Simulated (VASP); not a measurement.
# ZrSeS (P3m1) in VASP: single point with PBE0

Aim: the single point of ZrSeS with PBE0.

Everything below comes from runs of VASP 6.6.1. Logs are shortened: lines on timing, memory, paths and dates and some standing lists are left out, and cuts for length are marked.

## Step 1: The cell of the first run

It takes space group P3m1 (No. 156, trigonal). The conventional cell has a = 3.750 Å, b = 3.750 Å, c = 6.235 Å, α = 90.00°, β = 90.00°, γ = 120.00°. Zr (site symmetry 3m) has 3 S at 2.57 Å and 3 Se at 2.70 Å within 3.4 Å. Se (site symmetry 3m) has 3 Zr at 2.70 Å and 6 S at 3.70 to 3.89 Å and 6 Se at 3.75 Å within 3.9 Å. S (site symmetry 3m) has 3 Zr at 2.57 Å within 3.4 Å.

## Step 2: Single point, PBE0

The input, POSCAR:

```
ZrSeS
1.0
    3.7500240000      0.0000000000      0.0000000000
   -1.8750120000      3.2476160000      0.0000000000
    0.0000000000      0.0000000000      6.2348210000
Zr Se S
1 1 1
Direct
    0.6666666667      0.3333333333      0.0125100000
    0.3333333333      0.6666666667      0.7533780000
    0.0000000000      0.0000000000      0.2341120000
```

The input, INCAR.step1:

```
  PREC = Accurate
  ENCUT = 400
  EDIFF = 1E-5
  ISMEAR = 0
  SIGMA = 0.01
  LREAL = F
  LASPH = T
  NELM = 120
  ALGO = Normal
  ISIF = 2
  LWAVE = T
  LCHARG = F
  NBANDS = 19
  GGA = PE
  GGA_COMPAT = F
```

The input, INCAR.step2:

```
  PREC = Accurate
  ENCUT = 400
  EDIFF = 1E-6
  ISMEAR = 0
  SIGMA = 0.01
  LREAL = F
  LASPH = T
  NELM = 120
  ALGO = Normal
  ISIF = 2
  LWAVE = F
  LCHARG = F
  GGA = PE
  LHFCALC = T
  AEXX = 0.25
  PRECFOCK = Normal
  NBANDS = 19
  ISTART = 1
  GGA_COMPAT = F
```

The input, KPOINTS:

```
Automatic mesh
0
Gamma
  2 2 1
```

Potentials or basis: VASP PAW PBE potentials, release 64 (Zr_sv, Se, S).

The run is started by

```
> cat potpaw_PBE.64/Zr_sv/POTCAR potpaw_PBE.64/Se/POTCAR potpaw_PBE.64/S/POTCAR > POTCAR
> cp INCAR.step1 INCAR
> mpirun -np 1 vasp_std > vasp.out
> cp INCAR.step2 INCAR
> mpirun -np 1 vasp_std > vasp.out
```

OUTCAR:

```text
PREC = Accurate
   ENCUT = 400
   EDIFF = 1E-6
   ISMEAR = 0
   LREAL = F
   LASPH = T
   NELM = 120
   ISIF = 2
   GGA = PE
   LHFCALC = T
   AEXX = 0.25
   PRECFOCK = Normal
   ISTART = 1

 ion  position               nearest neighbor table
   1  0.667  0.333  0.013-   3 2.57   3 2.57   3 2.57   2 2.70   2 2.70   2 2.70
   2  0.333  0.667  0.753-   1 2.70   1 2.70   1 2.70
   3  0.000  0.000  0.234-   1 2.57   1 2.57   1 2.57

  LATTYP: Found a hexagonal cell.
 ALAT       =     3.7500240000
 C/A-ratio  =     1.6626082926

  Lattice vectors:

 A1 = (   3.7500240000,   0.0000000000,   0.0000000000)
 A2 = (  -1.8750120000,   3.2476160000,   0.0000000000)
 A3 = (   0.0000000000,   0.0000000000,   6.2348210000)

Analysis of symmetry for initial positions (statically):
=====================================================================
 Subroutine PRICEL returns:
 Original cell was already a primitive cell.

 Routine SETGRP: Setting up the symmetry group for a
 hexagonal supercell.

 Subroutine GETGRP returns: Found  6 space group operations
 (whereof  6 operations were pure point group operations)
 out of a pool of 24 trial point group operations.

The static configuration has the point symmetry C_3v.

Analysis of symmetry for dynamics (positions and initial velocities):
=====================================================================
 Subroutine PRICEL returns:
 Original cell was already a primitive cell.

 Routine SETGRP: Setting up the symmetry group for a
 hexagonal supercell.

 Subroutine GETGRP returns: Found  6 space group operations
 (whereof  6 operations were pure point group operations)
 out of a pool of 24 trial point group operations.

The dynamic configuration has the point symmetry C_3v.

 Subroutine INISYM returns: Found  6 space group operations
 (whereof  6 operations are pure point group operations),
 and found     1 'primitive' translations

----------------------------------------------------------------------------------------

                                     Primitive cell

  volume of cell :      75.9316

  direct lattice vectors                    reciprocal lattice vectors
     3.750024000  0.000000000  0.000000000     0.266664960  0.153959089  0.000000000
    -1.875012000  3.247616000  0.000000000     0.000000000  0.307918178  0.000000000
     0.000000000  0.000000000  6.234821000     0.000000000  0.000000000  0.160389528

  length of vectors
[... 74 lines left out ...]
   EMIN   =  10.00;   EMAX   =-10.00  energy-range for DOS
   EFERMI =   0.00;   METHOD = LEGACY
   ISMEAR =     0;   SIGMA  =   0.01  broadening in eV -4-tet -1-fermi 0-gaus
   EFERMI_NEDOS =   21; number of points for ismear=-14 and -15
   IALGO  =     38    algorithm
   IMIX   =      1    mixing-type and parameters
     AMIX     =   0.40;   BMIX     =  1.00
     AMIX_MAG =   1.60;   BMIX_MAG =  1.00
  volume/ion in A,a.u.               =      25.31       170.80
  Fermi-wavevector in a.u.,A,eV,Ry     =   1.115161  2.107349 16.919996  1.243585
  Thomas-Fermi vector in A             =   2.251763
   LORBIT       =      0    0 simple, 1 ext, 2 COOP (PROOUT), +10 PAW based schemes
   GGA     = PE    functional components
   LHFCALC =     T    Hartree Fock is set to
   PRECFOCK=normal    Normal, Fast or Accurate (Low or Medium for compatibility)
   ENCUT4O =  -1.0   cutoff for four orbital integrals eV
   NKREDX  =     1    reduce k-point grid by
   NKREDY  =     1    reduce k-point grid by
   NKREDZ  =     1    reduce k-point grid by
   AEXX    =    0.2500 exact exchange contribution
   HFSCREEN=    0.0000 screening length (either q_TF or 0.3 A-1)
   HFSCREENC=   0.0000 screening length for correlation (either q_TF or 0.3 A-1)
   ENCUTFOCK=  -1.0 apply spherical cutoff to Coloumb kernel
   IVDW    =     0    specifies the selected vdW correction
   LEPSILON=     F    determine dielectric tensor
   LRPA    =     F    only Hartree local field effects (RPA)
 non-spin polarized calculation
 Gauss-broadening in eV      SIGMA  =   0.01
  energy-cutoff  :      400.00
  volume of cell :       75.93
 maximum number of plane-waves:      1384
  NGX = 20; NGY = 20; NGZ = 32

 number of electron      23.9999998 magnetization

 Free energy of the ion-electron system (eV)
  ---------------------------------------------------
  ext. energy  EPLUGINS =         0.00000000
  ---------------------------------------------------
  free energy    TOTEN  =       -26.19518481 eV

  energy without entropy =      -26.19518481  energy(sigma->0) =      -26.19518481

 E-fermi :   3.2291     XC(G=0):  -7.3187

 val. band max:        3.0511130970   @ k =   0.0000   0.0000   0.0000
 cond. band min:       5.5349136326   @ k =   0.5000   0.0000   0.0000
 fundamental gap:      2.4838005356
 Fermi energy:         3.2290939441

 k-point     1 :       0.0000    0.0000    0.0000
  band No.  band energies     occupation
      1     -49.9409      2.00000
      2     -26.6352      2.00000
      3     -26.4036      2.00000
      4     -26.4036      2.00000
      5     -11.0290      2.00000
      6      -9.5752      2.00000
[... 11 lines left out ...]
     18       9.9038      0.00000
     19      10.5089      0.00000

 k-point     2 :       0.5000    0.0000    0.0000
  band No.  band energies     occupation
      1     -49.9241      2.00000
      2     -26.6597      2.00000
      3     -26.5869      2.00000
      4     -26.4621      2.00000
      5     -10.0519      2.00000
      6      -9.4461      2.00000
[... 11 lines left out ...]
     18      11.1364      0.00000
     19      12.3981      0.00000

------------------------ aborting loop because EDIFF is reached ----------------------------------------

  FORCE on cell =-STRESS in cart. coord.  units (eV):
  Direction    XX          YY          ZZ          XY          YZ          ZX
  --------------------------------------------------------------------------------------
  -------------------------------------------------------------------------------------
  Total        1.5552720      1.5552720     -2.8136639      0.0000000      0.0000000      0.0000000
  in kB       32.8166494     32.8166484    -59.3690494      0.0000000      0.0000000      0.0000000
  external PRESSURE =       2.0880828 kB  Pullay stress =       0.0000000 kB

 VOLUME and BASIS-vectors are now :
 -----------------------------------------------------------------------------
  energy-cutoff  :      400.00
  volume of cell :       75.93
      direct lattice vectors                 reciprocal lattice vectors
     3.750024000  0.000000000  0.000000000     0.266664960  0.153959089  0.000000000
    -1.875012000  3.247616000  0.000000000     0.000000000  0.307918178  0.000000000
     0.000000000  0.000000000  6.234821000     0.000000000  0.000000000  0.160389528

 POSITION                                       TOTAL-FORCE (eV/Angst)
 -----------------------------------------------------------------------------------
      1.87501      1.08254      0.07800        -0.000000     -0.000000     -0.235950
     -0.00000      2.16508      4.69718         0.000000     -0.000000      0.646659
      0.00000      0.00000      1.45965         0.000000      0.000000     -0.410709
 -----------------------------------------------------------------------------------
    total drift:                               -0.000020      0.000010     -0.000777

  FREE ENERGIE OF THE ION-ELECTRON SYSTEM (eV)
  ---------------------------------------------------
  free  energy   TOTEN  =       -26.1951848131 eV

  energy  without entropy=      -26.1951848131  energy(sigma->0) =      -26.19518481
```

OUTCAR.step1:

```text
PREC = Accurate
   ENCUT = 400
   EDIFF = 1E-5
   ISMEAR = 0
   LREAL = F
[... 245 lines left out ...]
      1.87501      1.08254      0.07800         0.000000      0.000000     -0.148108
     -0.00000      2.16508      4.69718         0.000000     -0.000000      0.387082
      0.00000      0.00000      1.45965        -0.000000     -0.000000     -0.238974
 -----------------------------------------------------------------------------------
    total drift:                               -0.000000      0.000000      0.000716

  FREE ENERGIE OF THE ION-ELECTRON SYSTEM (eV)
  ---------------------------------------------------
  free  energy   TOTEN  =       -19.5485357781 eV

  energy  without entropy=      -19.5485357781  energy(sigma->0) =      -19.54853578
```

OSZICAR.step1:

```text
N       E                     dE             d eps       ncg     rms          rms(c)
DAV:   1     0.139395228587E+03    0.13940E+03   -0.10402E+04    76   0.938E+02
DAV:   2    -0.110200211139E+02   -0.15042E+03   -0.14717E+03    93   0.255E+02
DAV:   3    -0.216768314011E+02   -0.10657E+02   -0.10591E+02   136   0.554E+01
DAV:   4    -0.218710931445E+02   -0.19426E+00   -0.19407E+00    98   0.739E+00
DAV:   5    -0.218771396554E+02   -0.60465E-02   -0.60462E-02   117   0.937E-01    0.141E+01
DAV:   6    -0.196537512455E+02    0.22234E+01   -0.42512E+00    76   0.136E+01    0.596E+00
DAV:   7    -0.195450516984E+02    0.10870E+00   -0.57266E-01   109   0.424E+00    0.300E+00
DAV:   8    -0.195477107568E+02   -0.26591E-02   -0.10666E-01    85   0.178E+00    0.659E-01
DAV:   9    -0.195482615460E+02   -0.55079E-03   -0.15394E-02    85   0.681E-01    0.439E-01
DAV:  10    -0.195486563193E+02   -0.39477E-03   -0.33034E-03    82   0.368E-01    0.169E-01
DAV:  11    -0.195485043875E+02    0.15193E-03   -0.57708E-04    85   0.138E-01    0.550E-02
DAV:  12    -0.195485336672E+02   -0.29280E-04   -0.84451E-05    85   0.483E-02    0.234E-02
DAV:  13    -0.195485357781E+02   -0.21110E-05   -0.35256E-06    53   0.111E-02
   1 F= -.19548536E+02 E0= -.19548536E+02  d E =-.252888E-44
```

It took 24 s on 1 thread of Intel Xeon 8481C, shared host; peak memory 0.16 GiB.

What came out:

```yaml
Free_energy: -26.1952 eV
Pressure: 0.2 GPa
Largest_force: 0.647 eV/Å
Band_gap_on_the_k_mesh: 2.48 eV (least direct gap 2.96 eV)
```

Forces on the atoms (eV/Å):
```
Zr   0.000  0.000 -0.236
Se   0.000  0.000  0.647
S    0.000  0.000 -0.411
```

Levels at points of the mesh, in eV from the valence-band top:
```
           k point  band 8  band 9  band 10  band 11  band 12  band 13  band 14  band 15  band 16  band 17
(0.00, 0.00, 0.00)   -3.27   -3.27    -0.13     0.00     0.00     2.96     2.96     3.72     6.43     6.43
(0.50, 0.00, 0.00)   -3.13   -2.98    -2.80    -1.95    -1.27     2.48     4.63     4.90     7.05     7.06
```

Caveat: the k points lie up to 1.01 Å⁻¹ apart; the PAW data sets were made with another functional, which shifts forces and pressure a little; this functional lacks dispersion, which binds layers or chains, so the pressure and a relaxed spacing across them are unreliable.
